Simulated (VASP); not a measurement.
# LaP (Fm-3m) in VASP: a series of runs

Runs on LaP. Level: PBEsol. Tasks: single point, relaxation of cell and atoms.

Program: VASP 6.6.1. These are calculated values, not measurements. Logs are shortened: lines on timing, memory, paths and dates and some standing lists are left out, and cuts for length are marked.

### 1 The cell of the first run

Symmetry: Fm-3m, No. 225, cubic system. The conventional cell has a = 5.954 Å, b = 5.954 Å, c = 5.954 Å, α = 90.00°, β = 90.00°, γ = 90.00°. Within 3.9 Å of La (site symmetry m-3m) lie 6 P at 2.98 Å. Within 3.9 Å of P (site symmetry m-3m) lie 6 La at 2.98 Å.

### 2 Single point, PBEsol

Contents of INCAR:

```
PREC = Accurate ; ENCUT = 520
EDIFF = 1E-7 ; ISMEAR = -1
SIGMA = 0.08 ; LREAL = False
LASPH = True ; NELM = 80
ALGO = Normal ; ISIF = 2
LWAVE = False ; LCHARG = True
GGA = PS ; LELF = True
LVHAR = True ; NBANDS = 15
```

Contents of KPOINTS:

```
Automatic mesh
0
Gamma
  14 14 14
```

Contents of POSCAR:

```
LaP
1.0
    0.0000000000      2.9768149433      2.9768149433
    2.9768149433      0.0000000000      2.9768149433
    2.9768149433      2.9768149433      0.0000000000
La P
1 1
Direct
    0.0000000000      0.0000000000      0.0000000000
    0.5000000000      0.5000000000      0.5000000000
```

Potentials or basis: VASP PAW PBE potentials, release 64 (La, P).

Started as:

```bash
$ cat potpaw_PBE.64/La/POTCAR potpaw_PBE.64/P/POTCAR > POTCAR
$ mpirun -np 1 vasp_std > vasp.out
```

OUTCAR:

```text
PREC = Accurate
   ENCUT = 520
   EDIFF = 1E-7
   ISMEAR = -1
   LREAL = False
   LASPH = True
   NELM = 80
   ISIF = 2
   GGA = PS

 ion  position               nearest neighbor table
   1  0.000  0.000  0.000-   2 2.98   2 2.98   2 2.98   2 2.98   2 2.98   2 2.98
   2  0.500  0.500  0.500-   1 2.98   1 2.98   1 2.98   1 2.98   1 2.98   1 2.98

  LATTYP: Found a face centered cubic cell.
 ALAT       =     5.9536298866

  Lattice vectors:

 A1 = (   0.0000000000,   2.9768149433,   2.9768149433)
 A2 = (   2.9768149433,   0.0000000000,   2.9768149433)
 A3 = (   2.9768149433,   2.9768149433,   0.0000000000)

Analysis of symmetry for initial positions (statically):
=====================================================================
 Subroutine PRICEL returns:
 Original cell was already a primitive cell.

 Routine SETGRP: Setting up the symmetry group for a
 face centered cubic supercell.

 Subroutine GETGRP returns: Found 48 space group operations
 (whereof 48 operations were pure point group operations)
 out of a pool of 48 trial point group operations.

The static configuration has the point symmetry O_h .

Analysis of symmetry for dynamics (positions and initial velocities):
=====================================================================
 Subroutine PRICEL returns:
 Original cell was already a primitive cell.

 Routine SETGRP: Setting up the symmetry group for a
 face centered cubic supercell.

 Subroutine GETGRP returns: Found 48 space group operations
 (whereof 48 operations were pure point group operations)
 out of a pool of 48 trial point group operations.

The dynamic configuration has the point symmetry O_h .

 Subroutine INISYM returns: Found 48 space group operations
 (whereof 48 operations are pure point group operations),
 and found     1 'primitive' translations

----------------------------------------------------------------------------------------

                                     Primitive cell

  volume of cell :      52.7577

  direct lattice vectors                    reciprocal lattice vectors
     0.000000000  2.976814943  2.976814943    -0.167964757  0.167964757  0.167964757
     2.976814943  0.000000000  2.976814943     0.167964757 -0.167964757  0.167964757
     2.976814943  2.976814943  0.000000000     0.167964757  0.167964757 -0.167964757

  length of vectors
     4.209852065  4.209852065  4.209852065     0.290923494  0.290923494  0.290923494

  position of ions in fractional coordinates (direct lattice)
     0.000000000  0.000000000  0.000000000
     0.500000000  0.500000000  0.500000000

  ion indices of the primitive-cell ions
   primitive index   ion index
                 1           1
                 2           2

----------------------------------------------------------------------------------------

 KPOINTS: Automatic mesh

Automatic generation of k-mesh.
 Grid dimensions read from file:
 generate k-points for:   14   14   14

 Generating k-lattice:

  Cartesian coordinates                     Fractional coordinates (reciprocal lattice)
    -0.011997483  0.011997483  0.011997483     0.071428571  0.000000000  0.000000000
     0.011997483 -0.011997483  0.011997483     0.000000000  0.071428571  0.000000000
     0.011997483  0.011997483 -0.011997483     0.000000000  0.000000000  0.071428571

  Length of vectors
     0.020780250  0.020780250  0.020780250

  Shift w.r.t. Gamma in fractional coordinates (k-lattice)
     0.000000000  0.000000000  0.000000000

 Subroutine IBZKPT returns following result:
 ===========================================

 Found    104 irreducible k-points:

 Following reciprocal coordinates:
            Coordinates               Weight
  0.000000  0.000000  0.000000      1.000000
  0.071429  0.000000  0.000000      8.000000
  0.142857  0.000000  0.000000      8.000000
  0.214286  0.000000  0.000000      8.000000
  0.285714  0.000000  0.000000      8.000000
  0.357143  0.000000  0.000000      8.000000
[... 16 lines left out ...]
  0.214286  0.142857  0.000000     24.000000
  0.285714  0.142857  0.000000     24.000000
 [... further k-points ...]
   k-points           NKPTS =    104   k-points in BZ     NKDIM =    104   number of bands    NBANDS=     15
   number of dos      NEDOS =    301   number of ions     NIONS =      2
   total plane-waves  NPLWV =  32768
   dimension x,y,z NGX =    32 NGY =   32 NGZ =   32
   dimension x,y,z NGXF=    64 NGYF=   64 NGZF=   64
   ions per type =               1   1
   NGX,Y,Z   is equivalent  to a cutoff of  12.64, 12.64, 12.64 a.u.
   NGXF,Y,Z  is equivalent  to a cutoff of  25.27, 25.27, 25.27 a.u.
 SYSTEM =  unknown system
   PREC   = accura    normal or accurate (medium, high low for compatibility)
   ISTART =      0    job   : 0-new  1-cont  2-samecut
   ICHARG =      2    charge: 1-file 2-atom 10-const
   ISPIN  =      1    spin polarized calculation?
   LNONCOLLINEAR =      F non collinear calculations
   LSORBIT =      F    spin-orbit coupling
   LASPH  =      T    aspherical Exc in radial PAW
   ENCUT  =  520.0 eV  38.22 Ry    6.18 a.u.   7.83  7.83  7.83*2*pi/ulx,y,z
   NELM   =     80;   NELMIN=  2; NELMDL= -5     # of ELM steps
   EDIFF  = 0.1E-06   stopping-criterion for ELM
   LREAL  =      F    real-space projection
   EDIFFG = 0.1E-05   stopping-criterion for IOM
   NSW    =      0    number of steps for IOM
   IBRION =     -1    ionic relax: 0-MD 1-quasi-New 2-CG
   NFREE  =      0    steps in history (QN), initial steepest desc. (CG)
   ISIF   =      2    stress and relaxation
   ISYM   =      2    0-nonsym 1-usesym 2-fastsym
   POTIM  = 0.5000    time-step for ionic-motion
   TEBEG  =    0.0;   TEEND  =   0.0 temperature during run
   PSTRESS=    0.0 pullay stress
   NELECT =      16.0000    total number of electrons
   NUPDOWN=      -1.0000    fix difference up-down
   EMIN   =  10.00;   EMAX   =-10.00  energy-range for DOS
   EFERMI =   0.00;   METHOD = LEGACY
   ISMEAR =    -1;   SIGMA  =   0.08  broadening in eV -4-tet -1-fermi 0-gaus
   EFERMI_NEDOS =   21; number of points for ismear=-14 and -15
   IALGO  =     38    algorithm
   IMIX   =      4    mixing-type and parameters
     AMIX     =   0.40;   BMIX     =  1.00
     AMIX_MAG =   1.60;   BMIX_MAG =  1.00
  volume/ion in A,a.u.               =      26.38       178.01
  Fermi-wavevector in a.u.,A,eV,Ry     =   1.099899  2.078509 16.460040  1.209779
  Thomas-Fermi vector in A             =   2.236302
   LORBIT       =      0    0 simple, 1 ext, 2 COOP (PROOUT), +10 PAW based schemes
   GGA     = PS    functional components
   LHFCALC =     F    Hartree Fock is set to
   AEXX    =    0.0000 exact exchange contribution
   IVDW    =     0    specifies the selected vdW correction
   LEPSILON=     F    determine dielectric tensor
   LRPA    =     F    only Hartree local field effects (RPA)
 non-spin polarized calculation
  energy-cutoff  :      520.00
  volume of cell :       52.76
 maximum number of plane-waves:      1436
   NGX = 15   NGY = 15   NGZ = 15

 number of electron      16.0000001 magnetization

 Free energy of the ion-electron system (eV)
  ---------------------------------------------------
  ext. energy  EPLUGINS =         0.00000000
  ---------------------------------------------------
  free energy    TOTEN  =       -14.22796426 eV

  energy without entropy =      -14.22275258  energy(sigma->0) =      -14.22535842

 E-fermi :   6.7543     XC(G=0): -10.0039

 val. band max:        6.7112421712   @ k =   0.0714   0.0714   0.0000
 cond. band min:       6.8040849722   @ k =   0.0000   0.0000   0.0000
 fundamental gap:      0.0928428010
 Fermi energy:         6.7543176497

 k-point     1 :       0.0000    0.0000    0.0000
  band No.  band energies     occupation
      1     -24.8953      2.00000
      2      -8.4155      2.00000
      3      -8.4155      2.00000
      4      -8.4155      2.00000
      5      -2.5480      2.00000
      6       6.8041      0.69861
      7       6.8041      0.69861
      8       6.8041      0.69861
      9       8.4183      0.00000
     10       8.4183      0.00000
     11       8.4183      0.00000
     12       9.3388      0.00000
     13       9.3388      0.00000
     14       9.5176      0.00000
     15      10.1736      0.00000

 k-point     2 :       0.0714    0.0000    0.0000
  band No.  band energies     occupation
      1     -24.8924      2.00000
      2      -8.4623      2.00000
      3      -8.4184      2.00000
      4      -8.4184      2.00000
      5      -2.4689      2.00000
      6       6.5344      1.87976
      7       6.6259      1.66563
      8       6.6259      1.66563
      9       8.4333      0.00000
     10       8.5000      0.00000
     11       8.5000      0.00000
     12       9.4776      0.00000
     13       9.4776      0.00000
     14       9.6042      0.00000
     15      10.1745      0.00000

 k-point     3 :       0.1429    0.0000    0.0000
  band No.  band energies     occupation
      1     -24.8843      2.00000
      2      -8.5887      2.00000
      3      -8.4267      2.00000
      4      -8.4267      2.00000
      5      -2.2487      2.00000
      6       5.9241      1.99994
      7       6.2346      1.99699
      8       6.2346      1.99699
      9       8.4627      0.00000
     10       8.7112      0.00000
     11       8.7112      0.00000
     12       9.7201      0.00000
     13       9.7201      0.00000
     14       9.7787      0.00000
     15      10.1764      0.00000

 k-point     4 :       0.2143    0.0000    0.0000
  band No.  band energies     occupation
      1     -24.8725      2.00000
      2      -8.7602      2.00000
      3      -8.4385      2.00000
      4      -8.4385      2.00000
      5      -1.9313      2.00000
      6       5.2243      2.00000
      7       5.8119      1.99998
      8       5.8119      1.99998
      9       8.5455      0.00000
     10       9.0047      0.00000
     11       9.0047      0.00000
     12       9.8747      0.00000
     13       9.8747      0.00000
     14       9.9309      0.00000
     15      10.1793      0.00000
[... 307 lines left out ...]
 k-point    22 :       0.1429    0.1429    0.0000
  band No.  band energies     occupation
      1     -24.8806      2.00000
      2      -8.5792      2.00000
      3      -8.4595      2.00000
      4      -8.4595      2.00000
      5      -2.1979      2.00000
      6       5.3569      2.00000
      7       6.5555      1.84619
      8       6.5555      1.84619
      9       7.8179      0.00000
     10       9.1105      0.00000
     11       9.1105      0.00000
     12       9.4573      0.00000
     13       9.7721      0.00000
     14       9.7965      0.00000
     15      10.2139      0.00000

 k-point    23 :       0.2143    0.1429    0.0000
  band No.  band energies     occupation
      1     -24.8719      2.00000
      2      -8.6850      2.00000
      3      -8.4800      2.00000
      4      -8.4722      2.00000
      5      -2.0181      2.00000
      6       4.9713      2.00000
      7       6.3009      1.99311
      8       6.3754      1.98261
      9       7.7517      0.00001
     10       9.3123      0.00000
     11       9.3416      0.00000
     12       9.6132      0.00000
     13       9.8436      0.00000
     14       9.8943      0.00000
     15      10.2093      0.00000

 k-point    24 :       0.2857    0.1429    0.0000
  band No.  band energies     occupation
      1     -24.8604      2.00000
      2      -8.8280      2.00000
      3      -8.4978      2.00000
      4      -8.4850      2.00000
      5      -1.7810      2.00000
      6       4.6381      2.00000
      7       5.8594      1.99997
      8       6.0550      1.99968
      9       7.9032      0.00000
     10       9.4615      0.00000
     11       9.5425      0.00000
     12       9.7931      0.00000
     13       9.9138      0.00000
     14       9.9885      0.00000
     15      10.1946      0.00000

 [... further k-points ...]

------------------------ aborting loop because EDIFF is reached ----------------------------------------

  FORCE on cell =-STRESS in cart. coord.  units (eV):
  Direction    XX          YY          ZZ          XY          YZ          ZX
  --------------------------------------------------------------------------------------
  -------------------------------------------------------------------------------------
  Total        0.3009296      0.3009296      0.3009296      0.0000000      0.0000000     -0.0000000
  in kB        9.1388174      9.1388174      9.1388174      0.0000000      0.0000000     -0.0000000
  external PRESSURE =       9.1388174 kB  Pullay stress =       0.0000000 kB

 VOLUME and BASIS-vectors are now :
 -----------------------------------------------------------------------------
  energy-cutoff  :      520.00
  volume of cell :       52.76
      direct lattice vectors                 reciprocal lattice vectors
     0.000000000  2.976814943  2.976814943    -0.167964757  0.167964757  0.167964757
     2.976814943  0.000000000  2.976814943     0.167964757 -0.167964757  0.167964757
     2.976814943  2.976814943  0.000000000     0.167964757  0.167964757 -0.167964757

 POSITION                                       TOTAL-FORCE (eV/Angst)
 -----------------------------------------------------------------------------------
      0.00000      0.00000      0.00000        -0.000000      0.000000      0.000000
      2.97681      2.97681      2.97681         0.000000      0.000000     -0.000000
 -----------------------------------------------------------------------------------
    total drift:                                0.000000     -0.000000     -0.000000

  FREE ENERGIE OF THE ION-ELECTRON SYSTEM (eV)
  ---------------------------------------------------
  free  energy   TOTEN  =       -14.2279642637 eV

  energy  without entropy=      -14.2227525762  energy(sigma->0) =      -14.22535842
```

It took 40 s on 1 thread of Intel Xeon 6975P-C (Granite Rapids), shared host; peak memory 0.25 GiB.

Results:

- Free energy: -14.2280 eV
- Pressure: 0.9 GPa
- Band gap on the k mesh: zero (bands 8 and 9 overlap by 0.22 eV)

Caveat: semilocal functionals underestimate gaps, and a narrow one can read as zero; the PAW data sets were made with another functional, which shifts forces and pressure a little; spin-orbit coupling is left out, which moves the levels of the heavy elements.

### 3 Single point, PBEsol

This run uses another cell than the first one, of 26.71 Å³/atom.

Contents of INCAR:

```
ALGO = Normal
EDIFF = 1E-6
ENCUT = 520
GGA = PS
ISIF = 2
ISMEAR = -1
LASPH = True
LCHARG = True
LELF = True
LREAL = False
LVHAR = True
LWAVE = False
NBANDS = 15
NELM = 60
PREC = Accurate
SIGMA = 0.08
```

Contents of KPOINTS:

```
k-points
0
Gamma
  14 14 14
```

Contents of POSCAR:

```
LaP
1.0
    0.0000000000      2.9890797611      2.9890797611
    2.9890797611      0.0000000000      2.9890797611
    2.9890797611      2.9890797611      0.0000000000
La P
1 1
Direct
    0.0000000000      0.0000000000      0.0000000000
    0.5000000000      0.5000000000      0.5000000000
```

Potentials or basis: VASP PAW PBE potentials, release 64 (La, P).

Started as:

```bash
$ cat potpaw_PBE.64/La/POTCAR potpaw_PBE.64/P/POTCAR > POTCAR
$ mpirun -np 1 vasp_std > vasp.out
```

It took 38 s on 1 thread of Intel Xeon 6975P-C (Granite Rapids), shared host; peak memory 0.25 GiB.

It converged, with:

| Property | Result |
| --- | --- |
| Free energy | -14.2298 eV |
| Pressure | -0.1 GPa |
| Band gap on the k mesh | zero (bands 8 and 9 overlap by 0.23 eV) |

Levels at points of the mesh, in eV from the Fermi level:
| k point | band 5 | band 6 | band 7 | band 8 | band 9 | band 10 | band 11 | band 12 |
| --- | --- | --- | --- | --- | --- | --- | --- | --- |
| (0.00, 0.00, 0.00) | -9.28 | 0.04 | 0.04 | 0.04 | 1.66 | 1.66 | 1.66 | 2.57 |
| (0.50, 0.00, 0.00) | -7.68 | -3.21 | -1.80 | -1.80 | 2.53 | 2.88 | 2.88 | 3.20 |
| (0.50, 0.50, 0.00) | -8.90 | -0.93 | -0.28 | -0.15 | -0.15 | 3.04 | 3.08 | 3.17 |

Caveat: semilocal functionals underestimate gaps, and a narrow one can read as zero; the PAW data sets were made with another functional, which shifts forces and pressure a little; spin-orbit coupling is left out, which moves the levels of the heavy elements.

### 4 Relaxation of cell and atoms, PBEsol, target pressure 1 GPa, at which the enthalpy is minimised

This run uses another cell than the first one, of 26.71 Å³/atom.

Contents of INCAR:

```
SYSTEM = LaP
  PREC = Accurate
  ENCUT = 600
  EDIFF = 1E-6
  ISMEAR = -1
  SIGMA = 0.08
  LREAL = .False.
  LASPH = .True.
  NELM = 60
  ALGO = Normal
  ISIF = 3
  LWAVE = .False.
  LCHARG = .False.
  GGA = PS
  IBRION = 2
  NSW = 100
  EDIFFG = -0.002
  PSTRESS = 10.0
```

Contents of KPOINTS:

```
regular mesh
0
Gamma
  14 14 14
  0 0 0
```

POSCAR is that of step 3.

Started as:

```bash
$ cat potpaw_PBE.64/La/POTCAR potpaw_PBE.64/P/POTCAR > POTCAR
$ mpirun -np 1 vasp_std > vasp.out
```

Wall time 97 s (1 thread of Intel Xeon 6975P-C (Granite Rapids), shared host); peak memory 0.3 GiB.

Results (log left out):

- Free energy: -14.2281 eV
- Relaxed volume: 26.36 Å³/atom
- Relaxed cell: a = 4.209 Å, b = 4.209 Å, c = 4.209 Å, α = 60.00°, β = 60.00°, γ = 60.00°
- Space group after relaxing (to 0.1 Å): Fm-3m (No. 225)
- Energy change on relaxing (the run minimises the enthalpy): +1.0 meV/atom
- Ionic steps: 3
- Pressure after relaxing: 1.0 GPa
- Band gap on the k mesh: zero (bands 8 and 9 overlap by 0.22 eV)

Step by step:
| step | energy change (eV) | largest force (eV/Å) | pressure (GPa) | volume (Å³) |
| --- | --- | --- | --- | --- |
| 1 | 0.0000 | 0.0000 | -0.05 | 53.41 |
| 2 | 0.0081 | 0.0000 | 2.03 | 52.07 |
| 3 | 0.0020 | 0.0000 | 1.00 | 52.71 |

Final structure:
```cif
data_structure
_symmetry_space_group_name_H-M 'P 1'
_symmetry_Int_Tables_number 1
_cell_length_a 4.2086
_cell_length_b 4.2086
_cell_length_c 4.2086
_cell_angle_alpha 60.000
_cell_angle_beta 60.000
_cell_angle_gamma 60.000
_cell_volume 52.71
loop_
_atom_site_label
_atom_site_type_symbol
_atom_site_fract_x
_atom_site_fract_y
_atom_site_fract_z
_atom_site_occupancy
La1 La 0.00000 0.00000 0.00000 1
P1 P 0.50000 0.50000 0.50000 1
```

Levels at points of the mesh, in eV from the Fermi level:
| k point | band 4 | band 5 | band 6 | band 7 | band 8 | band 9 | band 10 | band 11 | band 12 |
| --- | --- | --- | --- | --- | --- | --- | --- | --- | --- |
| (0.00, 0.00, 0.00) | -15.17 | -9.30 | 0.05 | 0.05 | 0.05 | 1.66 | 1.66 | 1.66 | 2.59 |
| (0.50, 0.00, 0.00) | -15.23 | -7.65 | -3.24 | -1.82 | -1.82 | 2.56 | 2.93 | 2.93 | 3.26 |
| (0.50, 0.50, 0.00) | -15.40 | -8.93 | -0.90 | -0.31 | -0.14 | -0.14 | 3.10 | 3.14 | 3.23 |

Caveat: the cell is relaxed towards a set pressure, so the run minimises the enthalpy, not the energy; semilocal functionals underestimate gaps, and a narrow one can read as zero; the PAW data sets were made with another functional, which shifts forces and pressure a little; spin-orbit coupling is left out, which moves the levels of the heavy elements.

(Part 1 of 2 ends here.)

The gap in the log of VASP goes by the Fermi energy; the results here count the filled bands.